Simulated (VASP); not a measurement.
Crystal: SnAu (Yuanjiangite).

```
CELL_PARAMETERS angstrom
4.32830 0.00000 0.00000
-2.16415 3.74841 0.00000
0.00000 0.00000 5.56301
ATOMIC_POSITIONS crystal
Sn 0.33333 0.66667 0.25000
Sn 0.66667 0.33333 0.75000
Au 0.00000 0.00000 0.00000
Au 0.00000 0.00000 0.50000
```

Base run:

| Property | Result |
| --- | --- |
| Program | VASP 6.6.1 |
| Functional | PBE |
| Potentials or basis | VASP PAW PBE potentials, release 64 (Sn_d, Au) |
| Cutoff | 520 eV |
| k mesh | 12 × 12 × 7 |
| Occupations | methfessel-paxton, width 0.1 eV |
| Spin | no spin polarisation |

Its results: pressure 4.8 GPa.

Task: The run is repeated on the same cell with these changes: k mesh from 12 × 12 × 7 to 6 × 6 × 4; spin from no spin polarisation to spin-orbit coupling, no magnetisation. What comes out?

Result: Pressure 4.1 GPa.

Several settings changed at once, so the effect can't be laid on one alone.

Wall-clock times with 4 atoms in the input: PBE band structure, 3.7 min; PBE band structure with spin-orbit coupling, 14 min. They ran on one MPI rank of Intel Xeon 6975P-C (Granite Rapids). Each time covers all that its run computed. The hosts were shared with other jobs, which can slow a run.
